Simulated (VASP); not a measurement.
# CaZn (I4/mmm) in VASP: notebook

CaZn is run at these levels: PBEsol; tasks: single point.

Everything below comes from runs of VASP 6.6.1. Logs are shortened: lines on timing, memory, paths and dates and some standing lists are left out, and cuts for length are marked.

**1. The cell of the first run**

Symmetry: I4/mmm, No. 139, tetragonal system. Conventional cell: a = 4.111 Å, b = 4.111 Å, c = 6.976 Å, α = 90.00°, β = 90.00°, γ = 90.00°. Ca (site symmetry 4/mmm) has 6 Zn at 2.91 to 3.49 Å within 3.8 Å. Zn (site symmetry 4/mmm) has 6 Ca at 2.91 to 3.49 Å within 3.8 Å.

**2. Single point, PBEsol**

The input, INCAR:

```
SYSTEM = CaZn
ALGO = Fast
EDIFF = 1E-7
ENCUT = 520
GGA = PS
ISIF = 2
ISMEAR = 0
LASPH = .True.
LCHARG = .False.
LREAL = .False.
LWAVE = .False.
NBANDS = 18
NELM = 100
PREC = Accurate
SIGMA = 0.15
```

The input, KPOINTS:

```
k-points
0
Gamma
  14 14 14
  0 0 0
```

The input, POSCAR:

```
CaZn
1.0
    0.0000000000      2.9065920979      3.4879105175
    2.9065920979      0.0000000000      3.4879105175
    2.9065920979      2.9065920979      0.0000000000
Ca Zn
1 1
Direct
    0.0000000000      0.0000000000      0.0000000000
    0.5000000000      0.5000000000      0.5000000000
```

Potentials or basis: VASP PAW PBE potentials, release 64 (Ca_sv, Zn).

The run is started by

```
> cat potpaw_PBE.64/Ca_sv/POTCAR potpaw_PBE.64/Zn/POTCAR > POTCAR
> mpirun -np 1 vasp_std > vasp.out
```

OUTCAR:

```text
SYSTEM = CaZn
   EDIFF = 1E-7
   ENCUT = 520
   GGA = PS
   ISIF = 2
   ISMEAR = 0
   LASPH = .True.
   LREAL = .False.
   NELM = 100
   PREC = Accurate

 ion  position               nearest neighbor table
   1  0.000  0.000  0.000-   2 2.91   2 2.91   2 2.91   2 2.91
   2  0.500  0.500  0.500-   1 2.91   1 2.91   1 2.91   1 2.91

  LATTYP: Found a body centered tetragonal cell.
 ALAT       =     4.1105419651
 C/A-ratio  =     1.6970562749

  Lattice vectors:

 A1 = (  -2.9065920979,   0.0000000000,   3.4879105175)
 A2 = (   2.9065920979,   0.0000000000,   3.4879105175)
 A3 = (   0.0000000000,   2.9065920979,  -3.4879105175)

Analysis of symmetry for initial positions (statically):
=====================================================================
 Subroutine PRICEL returns:
 Original cell was already a primitive cell.

 Routine SETGRP: Setting up the symmetry group for a
 body centered tetragonal supercell.

 Subroutine GETGRP returns: Found 16 space group operations
 (whereof 16 operations were pure point group operations)
 out of a pool of 16 trial point group operations.

The static configuration has the point symmetry D_4h.

Analysis of symmetry for dynamics (positions and initial velocities):
=====================================================================
 Subroutine PRICEL returns:
 Original cell was already a primitive cell.

 Routine SETGRP: Setting up the symmetry group for a
 body centered tetragonal supercell.

 Subroutine GETGRP returns: Found 16 space group operations
 (whereof 16 operations were pure point group operations)
 out of a pool of 16 trial point group operations.

The dynamic configuration has the point symmetry D_4h.

 Subroutine INISYM returns: Found 16 space group operations
 (whereof 16 operations are pure point group operations),
 and found     1 'primitive' translations

----------------------------------------------------------------------------------------

                                     Primitive cell

  volume of cell :      58.9337

  direct lattice vectors                    reciprocal lattice vectors
     0.000000000  2.906592098  3.487910518    -0.172022762  0.172022762  0.143352301
     2.906592098  0.000000000  3.487910518     0.172022762 -0.172022762  0.143352301
     2.906592098  2.906592098  0.000000000     0.172022762  0.172022762 -0.143352301

  length of vectors
     4.540241998  4.540241998  4.110541965     0.282371287  0.282371287  0.282371287

  position of ions in fractional coordinates (direct lattice)
     0.000000000  0.000000000  0.000000000
     0.500000000  0.500000000  0.500000000

  ion indices of the primitive-cell ions
   primitive index   ion index
                 1           1
                 2           2

----------------------------------------------------------------------------------------

 KPOINTS: k-points

Automatic generation of k-mesh.
 Grid dimensions read from file:
 generate k-points for:   14   14   14

 Generating k-lattice:

  Cartesian coordinates                     Fractional coordinates (reciprocal lattice)
    -0.012287340  0.012287340  0.010239450     0.071428571  0.000000000  0.000000000
     0.012287340 -0.012287340  0.010239450     0.000000000  0.071428571  0.000000000
     0.012287340  0.012287340 -0.010239450     0.000000000  0.000000000  0.071428571

  Length of vectors
     0.020169378  0.020169378  0.020169378

  Shift w.r.t. Gamma in fractional coordinates (k-lattice)
     0.000000000  0.000000000  0.000000000

 Subroutine IBZKPT returns following result:
 ===========================================

 Found    244 irreducible k-points:

 Following reciprocal coordinates:
            Coordinates               Weight
  0.000000  0.000000  0.000000      1.000000
  0.071429  0.000000  0.000000      8.000000
  0.142857  0.000000  0.000000      8.000000
  0.214286  0.000000  0.000000      8.000000
  0.285714  0.000000  0.000000      8.000000
  0.357143  0.000000  0.000000      8.000000
[... 16 lines left out ...]
  0.214286  0.142857  0.000000      8.000000
  0.285714  0.142857  0.000000      8.000000
 [... further k-points ...]
   k-points           NKPTS =    244   k-points in BZ     NKDIM =    244   number of bands    NBANDS=     18
   number of dos      NEDOS =    301   number of ions     NIONS =      2
   total plane-waves  NPLWV =  41472
   dimension x,y,z NGX =    36 NGY =   36 NGZ =   32
   dimension x,y,z NGXF=    72 NGYF=   72 NGZF=   64
   ions per type =               1   1
   NGX,Y,Z   is equivalent  to a cutoff of  13.18, 13.18, 12.94 a.u.
   NGXF,Y,Z  is equivalent  to a cutoff of  26.36, 26.36, 25.88 a.u.
 SYSTEM =  CaZn
   PREC   = accura    normal or accurate (medium, high low for compatibility)
   ISTART =      0    job   : 0-new  1-cont  2-samecut
   ICHARG =      2    charge: 1-file 2-atom 10-const
   ISPIN  =      1    spin polarized calculation?
   LNONCOLLINEAR =      F non collinear calculations
   LSORBIT =      F    spin-orbit coupling
   LASPH  =      T    aspherical Exc in radial PAW
   ENCUT  =  520.0 eV  38.22 Ry    6.18 a.u.   8.44  8.44  7.64*2*pi/ulx,y,z
   NELM   =    100;   NELMIN=  2; NELMDL= -5     # of ELM steps
   EDIFF  = 0.1E-06   stopping-criterion for ELM
   LREAL  =      F    real-space projection
   EDIFFG = 0.1E-05   stopping-criterion for IOM
   NSW    =      0    number of steps for IOM
   IBRION =     -1    ionic relax: 0-MD 1-quasi-New 2-CG
   NFREE  =      0    steps in history (QN), initial steepest desc. (CG)
   ISIF   =      2    stress and relaxation
   ISYM   =      2    0-nonsym 1-usesym 2-fastsym
   POTIM  = 0.5000    time-step for ionic-motion
   TEBEG  =    0.0;   TEEND  =   0.0 temperature during run
   PSTRESS=    0.0 pullay stress
   NELECT =      22.0000    total number of electrons
   NUPDOWN=      -1.0000    fix difference up-down
   EMIN   =  10.00;   EMAX   =-10.00  energy-range for DOS
   EFERMI =   0.00;   METHOD = LEGACY
   ISMEAR =     0;   SIGMA  =   0.15  broadening in eV -4-tet -1-fermi 0-gaus
   EFERMI_NEDOS =   21; number of points for ismear=-14 and -15
   IALGO  =     68    algorithm
   IMIX   =      4    mixing-type and parameters
     AMIX     =   0.40;   BMIX     =  1.00
     AMIX_MAG =   1.60;   BMIX_MAG =  1.00
  volume/ion in A,a.u.               =      29.47       198.85
  Fermi-wavevector in a.u.,A,eV,Ry     =   1.178767  2.227546 18.905174  1.389491
  Thomas-Fermi vector in A             =   2.315090
   LORBIT       =      0    0 simple, 1 ext, 2 COOP (PROOUT), +10 PAW based schemes
   GGA     = PS    functional components
   LHFCALC =     F    Hartree Fock is set to
   AEXX    =    0.0000 exact exchange contribution
   IVDW    =     0    specifies the selected vdW correction
   LEPSILON=     F    determine dielectric tensor
   LRPA    =     F    only Hartree local field effects (RPA)
 non-spin polarized calculation
 RMM-DIIS sequential band-by-band and
 Gauss-broadening in eV      SIGMA  =   0.15
  energy-cutoff  :      520.00
  volume of cell :       58.93
 maximum number of plane-waves:      1613
 NGX is ok and might be reduce to    36
   NGX = 17   NGY = 17   NGZ = 15

 number of electron      22.0000010 magnetization

 Free energy of the ion-electron system (eV)
  ---------------------------------------------------
  ext. energy  EPLUGINS =         0.00000000
  ---------------------------------------------------
  free energy    TOTEN  =        -3.45262289 eV

  energy without entropy =       -3.43703828  energy(sigma->0) =       -3.44483058

 E-fermi :   1.6188     XC(G=0):  -8.7675

 val. band max:        1.6149058021   @ k =   0.3571   0.0714   0.2857
 cond. band min:       1.6240971678   @ k =  -0.4286   0.3571   0.0000
 fundamental gap:      0.0091913657
 Fermi energy:         1.6187842655

 k-point     1 :       0.0000    0.0000    0.0000
  band No.  band energies     occupation
      1     -39.6735      2.00000
      2     -20.7502      2.00000
      3     -20.7502      2.00000
      4     -20.7389      2.00000
      5      -5.7518      2.00000
      6      -5.7356      2.00000
[... 10 lines left out ...]
     17       6.2182      0.00000
     18       6.2182      0.00000

 k-point     2 :       0.0714    0.0000    0.0000
  band No.  band energies     occupation
      1     -39.6733      2.00000
      2     -20.7534      2.00000
      3     -20.7503      2.00000
      4     -20.7396      2.00000
      5      -5.7487      2.00000
      6      -5.7321      2.00000
[... 10 lines left out ...]
     17       6.2390      0.00000
     18       6.6023      0.00000

 k-point     3 :       0.1429    0.0000    0.0000
  band No.  band energies     occupation
      1     -39.6728      2.00000
      2     -20.7625      2.00000
      3     -20.7506      2.00000
      4     -20.7411      2.00000
      5      -5.7400      2.00000
      6      -5.7228      2.00000
[... 10 lines left out ...]
     17       6.7859      0.00000
     18       7.2886      0.00000

 k-point     4 :       0.2143    0.0000    0.0000
  band No.  band energies     occupation
      1     -39.6720      2.00000
      2     -20.7757      2.00000
      3     -20.7511      2.00000
      4     -20.7433      2.00000
      5      -5.7274      2.00000
      6      -5.7099      2.00000
[... 375 lines left out ...]
      4     -20.7457      2.00000
      5      -5.7498      2.00000
      6      -5.7397      2.00000
[... 10 lines left out ...]
     17       6.2471      0.00000
     18       6.8821      0.00000

 k-point    23 :       0.2143    0.1429    0.0000
  band No.  band energies     occupation
      1     -39.6727      2.00000
      2     -20.7566      2.00000
      3     -20.7527      2.00000
      4     -20.7481      2.00000
      5      -5.7459      2.00000
      6      -5.7380      2.00000
[... 10 lines left out ...]
     17       6.5327      0.00000
     18       7.2147      0.00000

 k-point    24 :       0.2857    0.1429    0.0000
  band No.  band energies     occupation
      1     -39.6721      2.00000
      2     -20.7669      2.00000
      3     -20.7534      2.00000
      4     -20.7503      2.00000
      5      -5.7368      2.00000
      6      -5.7297      2.00000
[... 10 lines left out ...]
     17       7.0426      0.00000
     18       7.3249      0.00000

 [... further k-points ...]

------------------------ aborting loop because EDIFF is reached ----------------------------------------

  FORCE on cell =-STRESS in cart. coord.  units (eV):
  Direction    XX          YY          ZZ          XY          YZ          ZX
  --------------------------------------------------------------------------------------
  -------------------------------------------------------------------------------------
  Total        1.3267171      1.3267171     -2.4347813      0.0000000      0.0000000      0.0000000
  in kB       36.0682776     36.0682776    -66.1922331      0.0000000      0.0000000      0.0000000
  external PRESSURE =       1.9814407 kB  Pullay stress =       0.0000000 kB

 VOLUME and BASIS-vectors are now :
 -----------------------------------------------------------------------------
  energy-cutoff  :      520.00
  volume of cell :       58.93
      direct lattice vectors                 reciprocal lattice vectors
     0.000000000  2.906592098  3.487910518    -0.172022762  0.172022762  0.143352301
     2.906592098  0.000000000  3.487910518     0.172022762 -0.172022762  0.143352301
     2.906592098  2.906592098  0.000000000     0.172022762  0.172022762 -0.143352301

 POSITION                                       TOTAL-FORCE (eV/Angst)
 -----------------------------------------------------------------------------------
      0.00000      0.00000      0.00000        -0.000000      0.000000     -0.000000
      2.90659      2.90659      3.48791         0.000000     -0.000000      0.000000
 -----------------------------------------------------------------------------------
    total drift:                                0.000000      0.000000      0.000000

  FREE ENERGIE OF THE ION-ELECTRON SYSTEM (eV)
  ---------------------------------------------------
  free  energy   TOTEN  =        -3.4526228914 eV

  energy  without entropy=       -3.4370382760  energy(sigma->0) =       -3.44483058
```

It took 9.9 min on 1 thread of Oxide Virtual Turin-like, shared host; peak memory 0.37 GiB.

What came out:

```
Free energy            : -3.4526 eV
Pressure               : 0.2 GPa
Band gap on the k mesh : zero (bands 11 and 12 overlap by 2.73 eV)
```

Stress tensor (GPa, compression positive):
```
 3.61  0.00  0.00
 0.00  3.61  0.00
 0.00  0.00 -6.62
```

Levels at points of the mesh, in eV from the Fermi level:
| k point | band 8 | band 9 | band 10 | band 11 | band 12 | band 13 | band 14 | band 15 |
| --- | --- | --- | --- | --- | --- | --- | --- | --- |
| (0.00, 0.00, 0.00) | -7.21 | -7.21 | -5.97 | 2.01 | 2.52 | 2.86 | 2.86 | 3.57 |
| (0.50, 0.00, 0.00) | -7.19 | -7.19 | -3.66 | -2.06 | 0.70 | 1.23 | 3.73 | 3.91 |
| (0.50, 0.50, 0.00) | -7.18 | -7.18 | -4.23 | -1.45 | 1.22 | 2.91 | 2.91 | 3.81 |
| (0.50, 0.00, 0.50) | -7.21 | -7.19 | -3.51 | -0.65 | 1.14 | 1.41 | 2.14 | 3.43 |

Caveat: the stress differs along the axes, from -7 to 4 GPa; the PAW data sets were made with another functional, which shifts forces and pressure a little.

**3. Single point, PBEsol**

The input, INCAR:

```
PREC = Accurate
ENCUT = 520
EDIFF = 1E-7
ISMEAR = 0
SIGMA = 0.15
LREAL = F
LASPH = T
NELM = 80
ALGO = Fast
ISIF = 2
LWAVE = F
LCHARG = T
GGA = PS
LELF = T
LVHAR = T
NBANDS = 18
```

The input, KPOINTS:

```
regular mesh
0
Gamma
  14 14 14
```

The input, POSCAR:

```
CaZn
1.0
    0.0000000000      3.3554154737      2.6172240695
    3.3554154737      0.0000000000      2.6172240695
    3.3554154737      3.3554154737      0.0000000000
Ca Zn
1 1
Direct
    0.0000000000      0.0000000000      0.0000000000
    0.5000000000      0.5000000000      0.5000000000
```

Potentials or basis: VASP PAW PBE potentials, release 64 (Ca_sv, Zn).

The run is started by

```
> cat potpaw_PBE.64/Ca_sv/POTCAR potpaw_PBE.64/Zn/POTCAR > POTCAR
> mpirun -np 1 vasp_std > vasp.out
```

Wall time 13 min (1 thread of Oxide Virtual Turin-like, shared host); peak memory 0.37 GiB.

Results (log left out):

- Free energy: -3.0745 eV
- Pressure: 1.6 GPa
- Band gap on the k mesh: zero (bands 11 and 12 overlap by 3.01 eV)

Stress tensor (GPa, compression positive):
```
-5.69  0.00  0.00
 0.00 -5.69  0.00
 0.00  0.00 16.17
```

Levels at points of the mesh, in eV from the Fermi level:
| k point | band 7 | band 8 | band 9 | band 10 | band 11 | band 12 | band 13 | band 14 | band 15 | band 16 |
| --- | --- | --- | --- | --- | --- | --- | --- | --- | --- | --- |
| (0.00, 0.00, 0.00) | -7.52 | -7.33 | -7.26 | -5.97 | 2.29 | 2.29 | 2.70 | 2.75 | 3.28 | 4.51 |
| (0.50, 0.00, 0.00) | -7.46 | -7.29 | -7.27 | -3.60 | -2.01 | 0.58 | 1.03 | 3.53 | 4.06 | 4.17 |
| (0.50, 0.50, 0.00) | -7.44 | -7.32 | -7.27 | -3.39 | 0.23 | 0.91 | 1.03 | 1.03 | 3.94 | 3.94 |
| (0.50, 0.00, 0.50) | -7.44 | -7.32 | -7.25 | -4.07 | -1.34 | 1.38 | 2.59 | 3.08 | 3.17 | 3.86 |

Caveat: the stress differs along the axes, from -6 to 16 GPa; the PAW data sets were made with another functional, which shifts forces and pressure a little.
